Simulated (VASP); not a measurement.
**A VASP study of NaNiO2 (r2SCAN): structure first, properties next**

Wanted: the relaxed cell of NaNiO2 and its properties. The steps: magnetic order: ferromagnetic, magnetic order: antiferromagnetic, q = (0, 0, 1/2), magnetic order: antiferromagnetic, q = (1/2, 1/2, 1/2), magnetic order: antiferromagnetic, q = (1/2, 1/2, 0), the orders side by side, full relaxation (r2SCAN), second relaxation, density, ELF and potential (r2SCAN), bands along the symmetry lines (r2SCAN), total and projected DOS (r2SCAN), volume scan with r2SCAN, fit for r2SCAN and vibrations at Γ (r2SCAN). The start is a cell from a database of measured crystal structures.

Calculated with VASP 6.6.1; r2SCAN, spin-polarised from a ferromagnetic start (one magnetic atom a cell); plane waves and PAW (Na_pv, Ni, O), in the first sound run; inputs show where later runs differ.

The experiments to compare with:

For NaNiO2, monoclinic Jahn-Teller distorted layered structure (30 g polycrystalline, solid-state synthesis in O2), “Ordering and Spin Waves in NaNiO2 : A Stacked Quantum Ferromagnet” (2004, arxiv:cond-mat/0409727) gives, by neutron diffraction: moment of Ni (ordered moment per Ni, approximate) about 1 μB [only stated as consistent with modelling of very weak magnetic Bragg peaks; no refined …].

## (1) Set-up

It takes space group C2/m (No. 12, monoclinic). Conventional cell: a = 5.330 Å, b = 2.860 Å, c = 5.590 Å, α = 90.00°, β = 110.50°, γ = 90.00°. Nearest to Na lie 6 O at 2.29 to 2.34 Å. Nearest to Ni lie 6 O at 1.95 to 2.17 Å. O has 3 Ni at 1.95 to 2.17 Å and 3 Na at 2.29 to 2.34 Å nearest. Farther neighbours and most contacts between anions are not listed.

Coordinates:

```
Na Ni O
1.0
     2.66500   -1.43000    0.00000
     2.66500    1.43000    0.00000
    -1.95766    0.00000    5.23600
Na Ni O
1 1 2
Direct
  0.50000 0.50000 0.50000
  0.00000 0.00000 0.00000
  0.27800 0.27800 0.79500
  0.72200 0.72200 0.20500
```

## (2) Magnetic order: ferromagnetic

The properties of a magnet depend on its order, so a few collinear patterns are compared first on the cell as listed, beginning with all moments parallel. r2SCAN adds the kinetic-energy density, costs more than a GGA and is run with LASPH.

INCAR

```
SYSTEM = NaNiO2
PREC = Accurate
ENCUT = 520
EDIFF = 1E-06
NELM = 100
ISMEAR = 0
SIGMA = 0.05
LREAL = .FALSE.
ALGO = Normal
METAGGA = R2SCAN
LASPH = .TRUE.
NBANDS = 23
ISPIN = 2
MAGMOM = 0 1 0 0
LMAXMIX = 4
LORBIT = 11
LWAVE = .FALSE.
LCHARG = .FALSE.
KPAR = 8
ISIF = 2
```

POSCAR

```
NaNiO2
1.0
    2.6650000000     -1.4300000000      0.0000000000
    2.6650000000      1.4300000000      0.0000000000
   -1.9576592612      0.0000000000      5.2359975379
Na Ni O
1 1 2
Direct
    0.5000000000      0.5000000000      0.5000000000
    0.0000000000      0.0000000000      0.0000000000
    0.2780000000      0.2780000000      0.7950000000
    0.7220000000      0.7220000000      0.2050000000
```

KPOINTS

```
Automatic mesh
0
Gamma
9 9 4
0 0 0
```

PAW data sets: Na_pv, Ni and O (PBE family, release 64).

On the command line:

```console
$ mpirun -np 8 vasp_std
```

Log:

```text
[banner, memory and clock lines left out]
running    8 mpi-ranks, on    1 nodes
 distrk:  each k-point on    1 cores,    8 groups
 distr:  one band on    1 cores,    1 groups

 POSCAR found type information on POSCAR NaNiO
 POSCAR found :  3 types and       4 ions
|                                                                             |
|           W    W    AA    RRRRR   N    N  II  N    N   GGGG   !!!           |
|           W    W   A  A   R    R  NN   N  II  NN   N  G    G  !!!           |
|           W    W  A    A  R    R  N N  N  II  N N  N  G       !!!           |
|           W WW W  AAAAAA  RRRRR   N  N N  II  N  N N  G  GGG   !            |
|           WW  WW  A    A  R   R   N   NN  II  N   NN  G    G                |
|           W    W  A    A  R    R  N    N  II  N    N   GGGG   !!!           |
|                                                                             |
|     For optimal performance we recommend to set                             |
|       NCORE = 2 up to number-of-cores-per-socket                            |
|     NCORE specifies how many cores store one orbital (NPAR=cpu/NCORE).      |
|     This setting can greatly improve the performance of VASP for DFT.       |
|     The default, NCORE=1 might be grossly inefficient on modern             |
|     multi-core architectures or massively parallel machines. Do your        |
|     Unfortunately you need to use the default for GW and RPA                |
|     calculations (for HF NCORE is supported but not extensively tested      |
|     yet).                                                                   |
|                                                                             |

|                                                                             |
|               ----> ADVICE to this user running VASP <----                  |
|                                                                             |
|     You enforced a specific xc type in the INCAR file but a different       |
|     [... a line on the potential file left out ...]
|     I HOPE YOU KNOW WHAT YOU ARE DOING!                                     |
|                                                                             |

 LDA part: xc-table for (None), standard interpolation
 POSCAR, INCAR and KPOINTS ok, starting setup
 FFT: planning ... GRIDC
 FFT: planning ... GRID_SOFT
 FFT: planning ... GRID
 WAVECAR not read
 entering main loop
       N       E                     dE             d eps       ncg     rms          rms(c)
DAV:   1     0.262571900988E+03    0.26257E+03   -0.14772E+04  8882   0.168E+03
DAV:   2    -0.193052734354E+02   -0.28188E+03   -0.25937E+03  9343   0.420E+02
DAV:   3    -0.452283634564E+02   -0.25923E+02   -0.25444E+02 10357   0.131E+02
DAV:   4    -0.457599843998E+02   -0.53162E+00   -0.53088E+00 10064   0.199E+01
DAV:   5    -0.457739290043E+02   -0.13945E-01   -0.13944E-01 11337   0.308E+00    0.227E+01
DAV:   6    -0.393347349184E+02    0.64392E+01   -0.14253E+02 12040   0.118E+02    0.369E+01
DAV:   7    -0.328583184544E+02    0.64764E+01   -0.32248E+01  9918   0.760E+01    0.732E+00
DAV:   8    -0.329990451660E+02   -0.14073E+00   -0.18063E+00 10548   0.107E+01    0.458E+00
DAV:   9    -0.330244806459E+02   -0.25435E-01   -0.14310E-01 13155   0.599E+00    0.164E+00
DAV:  10    -0.330358806257E+02   -0.11400E-01   -0.38664E-02 10035   0.191E+00    0.461E-01
DAV:  11    -0.330358788677E+02    0.17580E-05   -0.57044E-03 13042   0.781E-01    0.219E-01
DAV:  12    -0.330360880074E+02   -0.20914E-03   -0.96092E-04 10422   0.385E-01    0.999E-02
DAV:  13    -0.330360899568E+02   -0.19495E-05   -0.85331E-05 11704   0.146E-01    0.504E-02
DAV:  14    -0.330361085507E+02   -0.18594E-04   -0.29835E-05 11484   0.692E-02    0.132E-02
DAV:  15    -0.330361132367E+02   -0.46860E-05   -0.41705E-06 10583   0.229E-02    0.606E-03
DAV:  16    -0.330361145039E+02   -0.12672E-05   -0.56386E-07  6176   0.113E-02    0.230E-03
DAV:  17    -0.330361137564E+02    0.74749E-06   -0.30683E-07  4937   0.648E-03
   1 F= -.33036114E+02 E0= -.33036029E+02  d E =-.170230E-03  mag=     1.0000
```

Wall time 1.8 min (8 MPI ranks of AMD EPYC 9R14 (Zen 4), shared host); peak memory 2.2 GiB; 13 min of CPU time.

Lines that name or quote the potential files are left out of all logs, and their timing lines are given in words.

OUTCAR, selected parts (step 2):

```text
ion  position               nearest neighbor table
   1  0.500  0.500  0.500-   3 2.29   3 2.29   4 2.29   4 2.29   3 2.34   4 2.34
   2  0.000  0.000  0.000-   4 1.95   4 1.95   3 1.95   3 1.95   3 2.17   4 2.17
   3  0.278  0.278  0.795-   2 1.95   2 1.95   2 2.17   1 2.29   1 2.29   1 2.34
   4  0.722  0.722  0.205-   2 1.95   2 1.95   2 2.17   1 2.29   1 2.29   1 2.34

  LATTYP: Found a base centered monoclinic cell.
 ALAT       =     5.3300000000
 B/A-ratio  =     0.5365853659
 C/A-ratio  =     1.0487804878
 COS(beta)  =    -0.3502073813

 Subroutine GETGRP returns: Found  4 space group operations
 (whereof  4 operations were pure point group operations)

The static configuration has the point symmetry C_2h.

 Found     95 irreducible k-points:

   k-points           NKPTS =     95   k-points in BZ     NKDIM =     95   number of bands    NBANDS=     23

   dimension x,y,z NGX =    24 NGY =   24 NGZ =   42
   dimension x,y,z NGXF=    48 NGYF=   48 NGZF=   84

   ENCUT  =  520.0 eV  38.22 Ry    6.18 a.u.   5.62  5.62 10.39*2*pi/ulx,y,z

   NELECT =      29.0000    total number of electrons

 k-points in reciprocal lattice and weights: Automatic mesh
   0.00000000  0.00000000  0.00000000       0.003
   0.11111111 -0.00000000  0.00000000       0.012
   0.22222222 -0.00000000  0.00000000       0.012
   0.33333333  0.00000000 -0.00000000       0.012
   0.44444444 -0.00000000  0.00000000       0.012
   0.11111111  0.11111111  0.00000000       0.006
   0.22222222  0.11111111 -0.00000000       0.012
   0.33333333  0.11111111 -0.00000000       0.012
   0.44444444  0.11111111  0.00000000       0.012
[...]
0.44444444  0.44444444  0.50000000       0.006
  -0.44444444  0.44444444  0.50000000       0.006

 average (electrostatic) potential at core
       1 -48.3037       2 -93.1247       3 -74.2163       4 -74.2163

 E-fermi :   4.2555

 spin component 1
 k-point     1 :       0.0000    0.0000    0.0000
  band No.  band energies     occupation
    ...
     11       2.2623      1.00000
     12       2.3656      1.00000
     13       2.4844      1.00000
     14       2.5050      1.00000
     15       4.1701      0.99218
     16       5.1396      0.00000
     17       8.7946      0.00000
     18      12.6610      0.00000
     19      14.8608      0.00000
     20      20.6285      0.00000
    ...

 k-point     2 :       0.1111   -0.0000    0.0000
  band No.  band energies     occupation
    ...
     11       2.0662      1.00000
     12       2.2903      1.00000
     13       2.5401      1.00000
     14       2.7437      1.00000
     15       4.0015      1.00000
     16       4.8711      0.00000
     17       9.4269      0.00000
     18      13.1668      0.00000
     19      14.9801      0.00000
     20      20.3325      0.00000
    ...

 k-point     3 :       0.2222   -0.0000    0.0000
  band No.  band energies     occupation
    ...
     11       1.8836      1.00000
     12       2.1283      1.00000
     13       2.5228      1.00000
     14       2.8710      1.00000
     15       3.6805      1.00000
     16       4.5277      0.00000
     17      10.8327      0.00000
     18      14.0627      0.00000
     19      15.3558      0.00000
     20      18.6493      0.00000
    ...

 k-point     4 :       0.3333    0.0000   -0.0000
  band No.  band energies     occupation
    ...
     11       1.3575      1.00000
     12       1.8286      1.00000
     13       2.2791      1.00000
     14       2.6002      1.00000
     15       3.7397      1.00000
     16       4.5444      0.00000
     17      12.3968      0.00000
     18      14.2828      0.00000
     19      15.7909      0.00000
     20      17.0538      0.00000
    ...

 k-point     5 :       0.4444   -0.0000    0.0000
  band No.  band energies     occupation
    ...
     11       1.1906      1.00000
     12       1.5567      1.00000
     13       1.8822      1.00000
     14       2.3370      1.00000
     15       3.8856      1.00000
     16       4.6847      0.00000
     17      13.7816      0.00000
     18      14.0770      0.00000
     19      15.6570      0.00000
     20      15.9491      0.00000
    ...

 k-point     6 :       0.1111    0.1111    0.0000
  band No.  band energies     occupation
    ...
     11       1.8769      1.00000
     12       2.1965      1.00000
     13       2.5209      1.00000
     14       2.8285      1.00000
     15       3.8375      1.00000
     16       5.1251      0.00000
     17       9.4041      0.00000
     18      13.1447      0.00000
     19      14.9872      0.00000
     20      19.4914      0.00000
    ...

  Total       -1.1022651     -1.7865583     -1.8772968      0.0000000      0.0000000     -0.6289922
  in kB      -44.2521086    -71.7241000    -75.3669346      0.0000000      0.0000000    -25.2518471
  external PRESSURE =     -63.7810477 kB  Pullay stress =       0.0000000 kB

  energy-cutoff  :      520.00
  volume of cell :       39.91
      direct lattice vectors                 reciprocal lattice vectors
     2.665000000 -1.430000000  0.000000000     0.187617261 -0.349650350  0.070147219
     2.665000000  1.430000000  0.000000000     0.187617261  0.349650350  0.070147219
    -1.957659261  0.000000000  5.235997538     0.000000000  0.000000000  0.190985575

 POSITION                                       TOTAL-FORCE (eV/Angst)
 -----------------------------------------------------------------------------------
      1.68617      0.00000      2.61800         0.000000     -0.000000      0.000000
      0.00000      0.00000      0.00000         0.000000      0.000000      0.000000
     -0.07460      0.00000      4.16262         0.364760      0.000000      0.970430
      3.44694      0.00000      1.07338        -0.364760      0.000000     -0.970430
 -----------------------------------------------------------------------------------
    total drift:                                0.000000      0.000000      0.000000

  FREE ENERGIE OF THE ION-ELECTRON SYSTEM (eV)
  ---------------------------------------------------
  free  energy   TOTEN  =       -33.0361137564 eV

  energy  without entropy=      -33.0359435266  energy(sigma->0) =      -33.03602864

 total charge
# of ion       s       p       d       tot
------------------------------------------
    1        0.064   6.010   0.000   6.074
    2        0.407   0.559   8.111   9.076
    3        1.567   3.427   0.000   4.994
    4        1.567   3.427   0.000   4.994
--------------------------------------------------
tot          3.605  13.423   8.111  25.139

 magnetization (x)
# of ion       s       p       d       tot
------------------------------------------
    1        0.002   0.001   0.000   0.003
    2        0.007   0.002   0.875   0.885
    3        0.007   0.040   0.000   0.048
    4        0.007   0.040   0.000   0.048
--------------------------------------------------
tot          0.024   0.084   0.875   0.983

[... 6 further parts left out ...]
```

The gap is read on the k-mesh alone, so it is an upper bound where the band edges lie off the mesh. The gap is under twice the smearing width, so the edge states are partly filled and the run can't tell a small gap from a semimetal. The PAW data sets were made with PBE, which is usual practice but a small mismatch for other functionals. At this level the cell is under a tension of 6.4 GPa, so at these settings it is away from equilibrium.

Numbers from this step:

| Property | Result |
| --- | --- |
| SCF cycles | 17 |
| electrons | 29 |
| bands | 23 |
| irreducible k-points | 95 |
| symmetry operations | 4 |
| free energy (TOTEN) | -33.04 eV |
| energy at zero smearing | -33.04 eV |
| Fermi energy | 4.255 eV |
| pressure | -6.378 GPa |
| moment of the cell, from the last line of the log | 1 μB |
| metallic | no |
| valence top at k | 0, 0, 0.5 |
| conduction bottom at k | -0.1111, 0.1111, 0.5 |
| least direct gap at k | -0.1111, 0.1111, 0.5 |
| gap on the k-mesh | 0.03800 eV |
| least direct gap on the k-mesh | 0.3250 eV |

Spin moment in the PAW sphere by atom:

| atom | spin moment in the PAW sphere (μB) |
| --- | --- |
| Na1 | 0.003 |
| Ni2 | 0.885 |
| O3 | 0.048 |
| O4 | 0.048 |

Force by atom:

| atom | x (eV/Å) | y (eV/Å) | z (eV/Å) | size |
| --- | --- | --- | --- | --- |
| Na1 | 0.00 | 0.00 | 0.00 | 0.00 |
| Ni2 | 0.00 | 0.00 | 0.00 | 0.00 |
| O3 | 0.36 | 0.00 | 0.97 | 1.04 |
| O4 | -0.36 | 0.00 | -0.97 | 1.04 |

The run ends ferromagnetic with a largest moment of 0.89 μB, and the mesh shows a gap of 0.04 eV.

[end of part 1 of 8]

[Lines on the potential files, build, host, timing and source positions are cut from VASP's logs without a mark.]

[Logs are printed without paths, hosts, clocks, repeated set-up lines and the standing remarks that a program may print on its own settings, such as how far it seeks lower states.]

[Hosts, paths, dates, database ids (printed as entryN), source tags and the programs' standing remarks are cut or masked in the printed files.]

[A measured line is paired with the nearest computed mode of its activity, which favours agreement.]

[In band tables of VASP the shares of atoms and orbitals are scaled to a sum of 1 inside the atoms' spheres.]
